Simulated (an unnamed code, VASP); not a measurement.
# HfN in two plane-wave programs, part 2 of 2

Aim: how closely do two programs agree when they are given the same cell, functional and k mesh? The structure shown is the end of the unnamed-code relaxation below.

VASP 6.6.1 and the unnamed code.

So far: The starting structure; the unnamed code: relaxation, LDA; VASP: single point, LDA, pair 1.

### Step 3. VASP: single point, LDA, pair 1 (continued)

Level of this step: LDA; plane waves and PAW (N, Hf_pv) (VASP).

Numbers of over 12 decimals in the logs are rounded to 6 here.

From OUTCAR (step 3):

```text
ion  position               nearest neighbor table
   1  0.500  0.500  0.500-   2 2.23   2 2.23   2 2.23   2 2.23   2 2.26   2 2.26
   2  0.000  0.000  0.000-   1 2.23   1 2.23   1 2.23   1 2.23   1 2.26   1 2.26

  LATTYP: Found a body centered tetragonal cell.
 ALAT       =     3.1551237121
 C/A-ratio  =     1.4303147246

 Subroutine GETGRP returns: Found 16 space group operations
 (whereof 16 operations were pure point group operations)

The static configuration has the point symmetry D_4h.

 Found    349 irreducible k-points:

   k-points           NKPTS =    349   k-points in BZ     NKDIM =    349   number of bands    NBANDS=     13

   dimension x,y,z NGX =    28 NGY =   28 NGZ =   28
   dimension x,y,z NGXF=    56 NGYF=   56 NGZF=   56

   ENCUT  =  600.0 eV  44.10 Ry    6.64 a.u.   6.34  6.34  6.30*2*pi/ulx,y,z

   NELECT =      15.0000    total number of electrons

 k-points in reciprocal lattice and weights: Automatic mesh
   0.00000000  0.00000000  0.00000000       0.000
   0.06250000  0.00000000  0.00000000       0.002
   0.12500000  0.00000000  0.00000000       0.002
   0.18750000  0.00000000  0.00000000       0.002
   0.25000000  0.00000000  0.00000000       0.002
   0.31250000  0.00000000  0.00000000       0.002
   0.37500000  0.00000000  0.00000000       0.002
   0.43750000  0.00000000  0.00000000       0.002
   0.50000000  0.00000000  0.00000000       0.001
[...]
-0.31250000  0.18750000  0.50000000       0.001
  -0.25000000  0.25000000  0.50000000       0.000

 average (electrostatic) potential at core
       1 -61.0943       2 -34.6403

 E-fermi :   8.4318

 k-point     1 :       0.0000    0.0000    0.0000
  band No.  band energies     occupation
    ...
      6       5.4749      2.00000
      7       5.4749      2.00000
      8       7.9404      2.00280
      9       8.0703      2.02830
     10       8.0703      2.02830
     11      10.2131     -0.00000
     12      10.4923     -0.00000
     13      10.7836     -0.00000

 k-point     2 :       0.0625    0.0000    0.0000
  band No.  band energies     occupation
    ...
      6       5.1866      2.00000
      7       5.2231      2.00000
      8       8.0865      2.03483
      9       8.1973      2.07001
     10       8.2071      2.06729
     11      10.5286     -0.00000
     12      10.8180     -0.00000
     13      11.0685     -0.00000

 k-point     3 :       0.1250    0.0000    0.0000
  band No.  band energies     occupation
    ...
      4      -8.5729      2.00000
      5       4.1201      2.00000
      6       4.6047      2.00000
      7       4.6442      2.00000
      8       8.3684      1.50774
      9       8.5156      0.35489
     10       8.5662      0.10048
     11      11.3367     -0.00000
     12      11.6593     -0.00000
     13      11.8064     -0.00000

  Total       -0.1845384     -0.1845384     -1.0537333      0.0000000      0.0000000      0.0000000
  in kB      -13.1627477    -13.1627477    -75.1606432      0.0000000      0.0000000      0.0000000
  external PRESSURE =     -33.8287128 kB  Pullay stress =       0.0000000 kB

  energy-cutoff  :      600.00
  volume of cell :       22.46
      direct lattice vectors                 reciprocal lattice vectors
     0.000000000  2.231009372  2.256409952    -0.224113805  0.224113805  0.221590939
     2.231009372  0.000000000  2.256409952     0.224113805 -0.224113805  0.221590939
     2.231009372  2.231009372  0.000000000     0.224113805  0.224113805 -0.221590939

 POSITION                                       TOTAL-FORCE (eV/Angst)
 -----------------------------------------------------------------------------------
      2.23101      2.23101      2.25641         0.000000     -0.000000     -0.000000
      0.00000      0.00000      0.00000        -0.000000      0.000000      0.000000
 -----------------------------------------------------------------------------------
    total drift:                                0.000000      0.000000      0.000000

  FREE ENERGIE OF THE ION-ELECTRON SYSTEM (eV)
  ---------------------------------------------------
  free  energy   TOTEN  =       -23.8659332703 eV

  energy  without entropy=      -23.8658034913  energy(sigma->0) =      -23.86589001

 total charge
# of ion       s       p       d       tot
------------------------------------------
    1        1.219   2.497   0.000   3.716
    2        0.301   6.615   1.834   8.750
--------------------------------------------------
tot          1.520   9.112   1.834  12.466

[... 3 further parts left out ...]
```

Harder data sets than Hf_pv exist (the GW ones), and pressures, volumes and forces can shift noticeably with them.

### Step 4. Differences

Known differences besides the potentials themselves: the two LDA forms differ slightly; the data sets hold 31 valence electrons in the unnamed code (on its PAW soft_1 files) and 15 in VASP; the cutoff is 420 eV in the unnamed code and 600 eV in VASP; VASP's log shows a relativistic correction to its local exchange, the unnamed code's none; the unnamed code's pressure holds a Pulay correction, VASP's none. Total energies have different zeros and are not compared.

The two programs side by side:

```
      quantity  unnamed  VASP  difference
pressure (GPa)   -2.06  -3.38       +1.33
```

### Step 5. The unnamed code: relaxation, LDA

This run makes the geometry at which the two programs are then compared. The cell compared in this pair holds 22.63 Å³, against 22.46 Å³ for the pair before.

The structure compared here is the end of the unnamed-code relaxation.

File input.yaml:

```yaml
crystal:
  lattice:
    - [0.0, 2.2310093723, 2.2787506443]
    - [2.2310093723, 0.0, 2.2787506443]
    - [2.2310093723, 2.2310093723, 0.0]
  atoms:
    - { symbol: "N", position: [0.5, 0.5, 0.5] }
    - { symbol: Hf, position: [0.0, 0.0, 0.0] }
  conventional_axes: [[-1, 1, 1], [1, -1, 1], [1, 1, -1]]
kpoints:
  mp_grid: { grid: [16, 16, 16] }
hamiltonian:
  xc: lda
  pseudopotentials: { kind: paw, paw: { folder: soft_1 }, xc_functional: pbe }
scf:
  occupations: { method: methfessel_paxton, width: 0.2 }
output:
  forces: true
  stress: true
  eigenvalues: true
relax:
  adjacent_minimum: "off"
  f_tol: 0.001
  max_steps: 60
  cell: { stress_tol: 0.01, fix: [c, angles] }
```

On the command line:

```sh
$ dft run input.yaml --threads 4 --pin off --max-ram 10240MiB --backend cpu --events-out ev --progress --plain --runs-dir out
```

Log:

```text
[...]
Crystal: 2 atoms, lattice volume = 22.685 Å³
Basis set: ecut = 420 eV, 443 PW (Γ)
Bands: 20, of which v1, the nominal top of the filled ones, is band 16 counted from 1 (15 counted from 0)
Symmetry: 16 space group operations
[...]
k-points: 349 of 4096
[...]
k-point 348: bands = [... 12 lower, 16.7029, 18.3260, 18.7056, 18.7056, 26.3275, 27.8058, 27.8058, 28.0609]
--- Relaxed structure (4 steps of the walk, 4 accepted, 2 SCFs on fresh bases) ---
[...]
cell:  # Å, volume = 22.6255 Å³
    - [0.0, 2.228103, 2.2787506443]
    - [2.228103, 0.0, 2.2787506443]
    - [2.228103, 2.228103, 0.0]
  atoms:
    - { symbol: N, position: [0.500000, 0.500000, 0.500000] }
    - { symbol: Hf, position: [0, 0, 0] }
[key lines of the parts left out:]
SCF converged after 5 iterations
Free energy (F): -15855.260908 eV
Fermi energy:    22.221058 eV
P = ⅓ Tr σ = -3.8987 GPa (-38.987 kbar)
```

The job ended after 17 s (4 threads of Arm Neoverse V1, shared host; peak memory 0.45 GiB).

### Step 6. VASP: single point, LDA, pair 2

The same cell, functional (in two slightly different forms), mesh and smearing now go to VASP, with its own data sets.

File INCAR:

```
SYSTEM = HfN
PREC = Accurate
ENCUT = 600
EDIFF = 1E-06
NELM = 120
ISMEAR = 1
SIGMA = 0.2
LREAL = .FALSE.
ALGO = Normal
GGA = CA
NBANDS = 13
LASPH = .TRUE.
LORBIT = 11
LWAVE = .FALSE.
LCHARG = .FALSE.
ISIF = 2
GGA_COMPAT = .FALSE.
KPAR = 2
```

File POSCAR:

```
HfN
1.0
    0.0000000000      2.2281030361      2.2787506443
    2.2281030361      0.0000000000      2.2787506443
    2.2281030361      2.2281030361      0.0000000000
N Hf
1 1
Direct
    0.5000000000      0.5000000000      0.5000000000
    0.0000000000      0.0000000000      0.0000000000
```

File KPOINTS:

```
Automatic mesh
0
Gamma
16 16 16
0 0 0
```

PAW data sets: N and Hf_pv (LDA family, release 64).

On the command line:

```sh
$ mpirun -np 2 vasp_std
```

Log:

```text
[... set-up lines as in an earlier step ...]
 entering main loop
       N       E                     dE             d eps       ncg     rms          rms(c)
DAV:   1     0.398026004463E+02    0.39803E+02   -0.86428E+03  9106   0.122E+03
DAV:   2    -0.247323573783E+02   -0.64535E+02   -0.60503E+02 12026   0.250E+02
DAV:   3    -0.268293452767E+02   -0.20970E+01   -0.20790E+01 11096   0.355E+01
DAV:   4    -0.268394540263E+02   -0.10109E-01   -0.10106E-01  9926   0.281E+00
[...]
DAV:  10    -0.238523009165E+02    0.27640E-03   -0.15325E-03 10839   0.358E-01    0.287E-01
DAV:  11    -0.238522667573E+02    0.34159E-04   -0.11441E-04 10525   0.104E-01    0.179E-02
DAV:  12    -0.238522670405E+02   -0.28315E-06   -0.68059E-06 11059   0.239E-02
   1 F= -.23852267E+02 E0= -.23852217E+02  d E =-.149659E-03
```

From OUTCAR (step 6):

```text
  Total       -0.1856433     -0.1856433     -1.8435693      0.0000000      0.0000000     -0.0000000
  in kB      -13.1459661    -13.1459661   -130.5487448      0.0000000      0.0000000     -0.0000000
  external PRESSURE =     -52.2802256 kB  Pullay stress =       0.0000000 kB

 POSITION                                       TOTAL-FORCE (eV/Angst)
 -----------------------------------------------------------------------------------
      2.22810      2.22810      2.27875         0.000000     -0.000000      0.000000
      0.00000      0.00000      0.00000         0.000000      0.000000     -0.000000
 -----------------------------------------------------------------------------------
    total drift:                                0.000000      0.000000      0.000000

  FREE ENERGIE OF THE ION-ELECTRON SYSTEM (eV)
  ---------------------------------------------------
  free  energy   TOTEN  =       -23.8522670405 eV

  energy  without entropy=      -23.8521173816  energy(sigma->0) =      -23.85221715

[... 1 part as in an earlier step ...]

[... 2 further parts left out ...]
[key lines of the parts left out:]
E-fermi :   8.3712
```

The run ends at a pressure of -5.23 GPa.

### Step 7. Comparison

What differs besides the data sets and the points named for the pairs above, as far as they apply: the data sets hold 31 valence electrons in the unnamed code (on its PAW soft_1 files) and 15 in VASP. Total energies have different zeros and are not compared.

Both answers:

```
      quantity  unnamed  VASP  difference
pressure (GPa)   -3.90  -5.23       +1.33
```

### Step 8. Outcome

```yaml
difference_in_pressure_single_point_lda_pair_1: 1.3 GPa
difference_in_pressure_single_point_lda_pair_2: 1.3 GPa
```

What this shows: The difference in pressure is 1.3 GPa (single point, LDA, pair 2), beyond the 1 GPa picked in this series as the mark of a large difference. The data sets hold unlike numbers of valence electrons (31 in the unnamed code and 15 in VASP), so part of the differences may come from the potentials. What causes the difference of the single point, LDA, pair 1 pair stays open here. What causes the difference of the single point, LDA, pair 2 pair stays open here. Such differences can come from data sets, numerical settings and the points named under the comparisons, not from the functional's error against experiment.

[Lines on the potential files, build, host, timing and source positions are cut from VASP's logs without a mark.]

[Logs are printed without paths, hosts, clocks, repeated set-up lines and the standing remarks that a program may print on its own settings, such as how far it seeks lower states.]

[Hosts, paths, dates, database ids (printed as entryN), source tags and the programs' standing remarks are cut or masked in the printed files.]

[VASP runs that did not converge can be left out without a line of their own.]
